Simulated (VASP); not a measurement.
# CdPd (P4/mmm) in VASP: single point with PBEsol

Aim: the single point of CdPd with PBEsol.

All numbers are computed with VASP 6.6.1; they aren't measurements. Logs are shortened: lines on timing, memory, paths and dates and some standing lists are left out, and cuts for length are marked.

### Step 1. The cell of the first run

Symmetry: P4/mmm, No. 123, tetragonal system. Conventional cell: a = 3.001 Å, b = 3.001 Å, c = 3.658 Å, α = 90.00°, β = 90.00°, γ = 90.00°. Within 3.7 Å of Cd (site symmetry 4/mmm) lie 8 Pd at 2.80 Å and 6 Cd at 3.00 to 3.66 Å. Within 3.7 Å of Pd (site symmetry 4/mmm) lie 8 Cd at 2.80 Å and 6 Pd at 3.00 to 3.66 Å.

### Step 2. Single point, PBEsol

INCAR reads:

```
ALGO = Normal ; EDIFF = 1E-6
ENCUT = 520 ; GGA = PS
ISIF = 2 ; ISMEAR = -1
LASPH = True ; LCHARG = True
LELF = True ; LREAL = False
LVHAR = True ; LWAVE = False
NBANDS = 18 ; NELM = 100
PREC = Accurate ; SIGMA = 0.1
```

KPOINTS reads:

```
k-points
0
Gamma
  12 12 10
```

POSCAR reads:

```
CdPd
1.0
    3.0013418584      0.0000000000      0.0000000000
    0.0000000000      3.0013418584      0.0000000000
    0.0000000000      0.0000000000      3.6578440587
Cd Pd
1 1
Direct
    0.0000000000      0.0000000000      0.0000000000
    0.5000000000      0.5000000000      0.5000000000
```

Potentials or basis: VASP PAW PBE potentials, release 64 (Cd, Pd).

The run is started by

```bash
$ cat potpaw_PBE.64/Cd/POTCAR potpaw_PBE.64/Pd/POTCAR > POTCAR
$ mpirun -np 1 vasp_std > vasp.out
```

OUTCAR:

```text
EDIFF = 1E-6
   ENCUT = 520
   GGA = PS
   ISIF = 2
   ISMEAR = -1
   LASPH = True
   LREAL = False
   NELM = 100
   PREC = Accurate

 ion  position               nearest neighbor table
   1  0.000  0.000  0.000-   2 2.80   2 2.80   2 2.80   2 2.80   2 2.80   2 2.80   2 2.80   2 2.80

   2  0.500  0.500  0.500-   1 2.80   1 2.80   1 2.80   1 2.80   1 2.80   1 2.80   1 2.80   1 2.80

  LATTYP: Found a simple tetragonal cell.
 ALAT       =     3.0013418584
 C/A-ratio  =     1.2187362291

  Lattice vectors:

 A1 = (   3.0013418584,   0.0000000000,   0.0000000000)
 A2 = (   0.0000000000,   3.0013418584,   0.0000000000)
 A3 = (   0.0000000000,   0.0000000000,   3.6578440587)

Analysis of symmetry for initial positions (statically):
=====================================================================
 Subroutine PRICEL returns:
 Original cell was already a primitive cell.

 Routine SETGRP: Setting up the symmetry group for a
 simple tetragonal supercell.

 Subroutine GETGRP returns: Found 16 space group operations
 (whereof 16 operations were pure point group operations)
 out of a pool of 16 trial point group operations.

The static configuration has the point symmetry D_4h.

Analysis of symmetry for dynamics (positions and initial velocities):
=====================================================================
 Subroutine PRICEL returns:
 Original cell was already a primitive cell.

 Routine SETGRP: Setting up the symmetry group for a
 simple tetragonal supercell.

 Subroutine GETGRP returns: Found 16 space group operations
 (whereof 16 operations were pure point group operations)
 out of a pool of 16 trial point group operations.

The dynamic configuration has the point symmetry D_4h.

 Subroutine INISYM returns: Found 16 space group operations
 (whereof 16 operations are pure point group operations),
 and found     1 'primitive' translations

----------------------------------------------------------------------------------------

                                     Primitive cell

  volume of cell :      32.9501

  direct lattice vectors                    reciprocal lattice vectors
     3.001341858  0.000000000  0.000000000     0.333184305  0.000000000  0.000000000
     0.000000000  3.001341858  0.000000000     0.000000000  0.333184305  0.000000000
     0.000000000  0.000000000  3.657844059     0.000000000  0.000000000  0.273385083

  length of vectors
     3.001341858  3.001341858  3.657844059     0.333184305  0.333184305  0.273385083

  position of ions in fractional coordinates (direct lattice)
     0.000000000  0.000000000  0.000000000
     0.500000000  0.500000000  0.500000000

  ion indices of the primitive-cell ions
   primitive index   ion index
                 1           1
                 2           2

----------------------------------------------------------------------------------------

 KPOINTS: k-points

Automatic generation of k-mesh.
 Grid dimensions read from file:
 generate k-points for:   12   12   10

 Generating k-lattice:

  Cartesian coordinates                     Fractional coordinates (reciprocal lattice)
     0.027765359  0.000000000  0.000000000     0.083333333  0.000000000  0.000000000
     0.000000000  0.027765359  0.000000000     0.000000000  0.083333333  0.000000000
     0.000000000  0.000000000  0.027338508     0.000000000  0.000000000  0.100000000

  Length of vectors
     0.027765359  0.027765359  0.027338508

  Shift w.r.t. Gamma in fractional coordinates (k-lattice)
     0.000000000  0.000000000  0.000000000

 Subroutine IBZKPT returns following result:
 ===========================================

 Found    168 irreducible k-points:

 Following reciprocal coordinates:
            Coordinates               Weight
  0.000000  0.000000  0.000000      1.000000
  0.083333  0.000000  0.000000      4.000000
  0.166667  0.000000  0.000000      4.000000
  0.250000  0.000000  0.000000      4.000000
  0.333333  0.000000  0.000000      4.000000
  0.416667  0.000000  0.000000      4.000000
[... 16 lines left out ...]
  0.333333  0.333333  0.000000      4.000000
  0.416667  0.333333  0.000000      8.000000
 [... further k-points ...]
   k-points           NKPTS =    168   k-points in BZ     NKDIM =    168   number of bands    NBANDS=     18
   number of dos      NEDOS =    301   number of ions     NIONS =      2
   total plane-waves  NPLWV =  16128
   dimension x,y,z NGX =    24 NGY =   24 NGZ =   28
   dimension x,y,z NGXF=    48 NGYF=   48 NGZF=   56
   ions per type =               1   1
   NGX,Y,Z   is equivalent  to a cutoff of  13.29, 13.29, 12.73 a.u.
   NGXF,Y,Z  is equivalent  to a cutoff of  26.59, 26.59, 25.45 a.u.
 SYSTEM =  unknown system
   PREC   = accura    normal or accurate (medium, high low for compatibility)
   ISTART =      0    job   : 0-new  1-cont  2-samecut
   ICHARG =      2    charge: 1-file 2-atom 10-const
   ISPIN  =      1    spin polarized calculation?
   LNONCOLLINEAR =      F non collinear calculations
   LSORBIT =      F    spin-orbit coupling
   LASPH  =      T    aspherical Exc in radial PAW
   ENCUT  =  520.0 eV  38.22 Ry    6.18 a.u.   5.58  5.58  6.80*2*pi/ulx,y,z
   NELM   =    100;   NELMIN=  2; NELMDL= -5     # of ELM steps
   EDIFF  = 0.1E-05   stopping-criterion for ELM
   LREAL  =      F    real-space projection
   EDIFFG = 0.1E-04   stopping-criterion for IOM
   NSW    =      0    number of steps for IOM
   IBRION =     -1    ionic relax: 0-MD 1-quasi-New 2-CG
   NFREE  =      0    steps in history (QN), initial steepest desc. (CG)
   ISIF   =      2    stress and relaxation
   ISYM   =      2    0-nonsym 1-usesym 2-fastsym
   POTIM  = 0.5000    time-step for ionic-motion
   TEBEG  =    0.0;   TEEND  =   0.0 temperature during run
   PSTRESS=    0.0 pullay stress
   NELECT =      22.0000    total number of electrons
   NUPDOWN=      -1.0000    fix difference up-down
   EMIN   =  10.00;   EMAX   =-10.00  energy-range for DOS
   EFERMI =   0.00;   METHOD = LEGACY
   ISMEAR =    -1;   SIGMA  =   0.10  broadening in eV -4-tet -1-fermi 0-gaus
   EFERMI_NEDOS =   21; number of points for ismear=-14 and -15
   IALGO  =     38    algorithm
   IMIX   =      4    mixing-type and parameters
     AMIX     =   0.40;   BMIX     =  1.00
     AMIX_MAG =   1.60;   BMIX_MAG =  1.00
  volume/ion in A,a.u.               =      16.48       111.18
  Fermi-wavevector in a.u.,A,eV,Ry     =   1.430860  2.703933 27.856013  2.047359
  Thomas-Fermi vector in A             =   2.550659
   LORBIT       =      0    0 simple, 1 ext, 2 COOP (PROOUT), +10 PAW based schemes
   GGA     = PS    functional components
   LHFCALC =     F    Hartree Fock is set to
   AEXX    =    0.0000 exact exchange contribution
   IVDW    =     0    specifies the selected vdW correction
   LEPSILON=     F    determine dielectric tensor
   LRPA    =     F    only Hartree local field effects (RPA)
 non-spin polarized calculation
  energy-cutoff  :      520.00
  volume of cell :       32.95
 maximum number of plane-waves:       910
 NGX is ok and might be reduce to    24
   NGX = 11   NGY = 11   NGZ = 13

 number of electron      22.0000005 magnetization

 Free energy of the ion-electron system (eV)
  ---------------------------------------------------
  ext. energy  EPLUGINS =         0.00000000
  ---------------------------------------------------
  free energy    TOTEN  =        -7.99736204 eV

  energy without entropy =       -7.98256002  energy(sigma->0) =       -7.98996103

 E-fermi :   6.3465     XC(G=0): -12.6966

 val. band max:        6.3393042959   @ k =   0.5000   0.5000   0.0000
 cond. band min:       6.3823007451   @ k =   0.5000   0.0833   0.3000
 fundamental gap:      0.0429964491
 Fermi energy:         6.3464633160

 k-point     1 :       0.0000    0.0000    0.0000
  band No.  band energies     occupation
      1      -3.0914      2.00000
      2      -2.9320      2.00000
      3      -2.3795      2.00000
      4      -1.9869      2.00000
      5      -1.9869      2.00000
      6      -1.7168      2.00000
[... 10 lines left out ...]
     17      21.5465      0.00000
     18      22.7037      0.00000

 k-point     2 :       0.0833    0.0000    0.0000
  band No.  band energies     occupation
      1      -3.0503      2.00000
      2      -2.8680      2.00000
      3      -2.2658      2.00000
      4      -2.0173      2.00000
      5      -1.9751      2.00000
      6      -1.7436      2.00000
[... 10 lines left out ...]
     17      22.5517      0.00000
     18      22.7601      0.00000

 k-point     3 :       0.1667    0.0000    0.0000
  band No.  band energies     occupation
      1      -2.9679      2.00000
      2      -2.6907      2.00000
      3      -2.0993      2.00000
      4      -1.9427      2.00000
      5      -1.8932      2.00000
      6      -1.8159      2.00000
[... 10 lines left out ...]
     17      22.6734      0.00000
     18      23.3533      0.00000

 k-point     4 :       0.2500    0.0000    0.0000
  band No.  band energies     occupation
      1      -2.8760      2.00000
      2      -2.4698      2.00000
      3      -2.2090      2.00000
      4      -1.9130      2.00000
      5      -1.8977      2.00000
      6      -1.2311      2.00000
[... 10 lines left out ...]
     17      21.7912      0.00000
     18      22.2048      0.00000

 k-point     5 :       0.3333    0.0000    0.0000
  band No.  band energies     occupation
      1      -2.7893      2.00000
      2      -2.3162      2.00000
      3      -2.2648      2.00000
      4      -2.0081      2.00000
      5      -1.8519      2.00000
      6      -0.3218      2.00000
[... 10 lines left out ...]
     17      20.2156      0.00000
     18      21.6767      0.00000

 k-point     6 :       0.4167    0.0000    0.0000
  band No.  band energies     occupation
      1      -2.7265      2.00000
      2      -2.3931      2.00000
      3      -2.1192      2.00000
      4      -2.0766      2.00000
      5      -1.8178      2.00000
      6       0.7053      2.00000
[... 10 lines left out ...]
     17      19.8149      0.00000
     18      21.5457      0.00000

 k-point     7 :       0.5000    0.0000    0.0000
  band No.  band energies     occupation
      1      -2.7034      2.00000
      2      -2.4210      2.00000
      3      -2.1014      2.00000
      4      -2.0664      2.00000
      5      -1.8052      2.00000
      6       1.3429      2.00000
[... 10 lines left out ...]
     17      21.4389      0.00000
     18      21.5415      0.00000

 k-point     8 :       0.0833    0.0833    0.0000
  band No.  band energies     occupation
      1      -2.9966      2.00000
      2      -2.8224      2.00000
      3      -2.1622      2.00000
      4      -2.0312      2.00000
      5      -1.9840      2.00000
      6      -1.7581      2.00000
[... 10 lines left out ...]
     17      22.8422      0.00000
     18      22.8453      0.00000
[... 229 lines left out ...]
     17      21.1408      0.00000
     18      21.8646      0.00000

 k-point    20 :       0.3333    0.2500    0.0000
  band No.  band energies     occupation
      1      -2.5646      2.00000
      2      -2.4212      2.00000
      3      -2.3437      2.00000
      4      -2.2244      2.00000
      5      -2.0740      2.00000
      6       0.8273      2.00000
[... 10 lines left out ...]
     17      19.9535      0.00000
     18      20.4084      0.00000

 k-point    21 :       0.4167    0.2500    0.0000
  band No.  band energies     occupation
      1      -2.6631      2.00000
      2      -2.5073      2.00000
      3      -2.3220      2.00000
      4      -2.2624      2.00000
      5      -1.9127      2.00000
      6       1.7152      2.00000
[... 10 lines left out ...]
     17      18.8155      0.00000
     18      18.8173      0.00000

 k-point    22 :       0.5000    0.2500    0.0000
  band No.  band energies     occupation
      1      -2.6987      2.00000
      2      -2.5399      2.00000
      3      -2.3133      2.00000
      4      -2.2747      2.00000
      5      -1.8566      2.00000
      6       2.2951      2.00000
[... 10 lines left out ...]
     17      17.6183      0.00000
     18      18.2659      0.00000

 k-point    23 :       0.3333    0.3333    0.0000
  band No.  band energies     occupation
      1      -2.7560      2.00000
      2      -2.4897      2.00000
      3      -2.3751      2.00000
      4      -2.3079      2.00000
      5      -1.8255      2.00000
      6       1.4710      2.00000
[... 10 lines left out ...]
     17      19.3579      0.00000
     18      19.8792      0.00000

 k-point    24 :       0.4167    0.3333    0.0000
  band No.  band energies     occupation
      1      -2.8858      2.00000
      2      -2.5656      2.00000
      3      -2.4536      2.00000
      4      -2.2979      2.00000
      5      -1.6364      2.00000
      6       1.9972      2.00000
[... 10 lines left out ...]
     17      18.5363      0.00000
     18      18.9472      0.00000

 [... further k-points ...]
[... 5 lines left out ...]
  --------------------------------------------------------------------------------------
  -------------------------------------------------------------------------------------
  Total        0.1709811      0.1709811      0.2101130      0.0000000      0.0000000      0.0000000
  in kB        8.3138589      8.3138589     10.2166242      0.0000000      0.0000000      0.0000000
  external PRESSURE =       8.9481140 kB  Pullay stress =       0.0000000 kB

 VOLUME and BASIS-vectors are now :
 -----------------------------------------------------------------------------
  energy-cutoff  :      520.00
  volume of cell :       32.95
      direct lattice vectors                 reciprocal lattice vectors
     3.001341858  0.000000000  0.000000000     0.333184305  0.000000000  0.000000000
     0.000000000  3.001341858  0.000000000     0.000000000  0.333184305  0.000000000
     0.000000000  0.000000000  3.657844059     0.000000000  0.000000000  0.273385083

 POSITION                                       TOTAL-FORCE (eV/Angst)
 -----------------------------------------------------------------------------------
      0.00000      0.00000      0.00000         0.000000      0.000000      0.000000
      1.50067      1.50067      1.82892         0.000000      0.000000      0.000000
 -----------------------------------------------------------------------------------
    total drift:                                0.000000      0.000000     -0.000000

  FREE ENERGIE OF THE ION-ELECTRON SYSTEM (eV)
  ---------------------------------------------------
  free  energy   TOTEN  =        -7.9973620429 eV

  energy  without entropy=       -7.9825600163  energy(sigma->0) =       -7.98996103
```

It took 41 s on 1 thread of Intel Xeon 6975P-C, shared host; peak memory 0.23 GiB.

What came out:

```
Free energy            : -7.9974 eV
Pressure               : 0.9 GPa
Band gap on the k mesh : zero (band 11 reaches 10.42 eV, above the bottom of band 12 at 4.71 eV)
```

Caveat: the PAW data sets were made with another functional, which shifts forces and pressure a little.
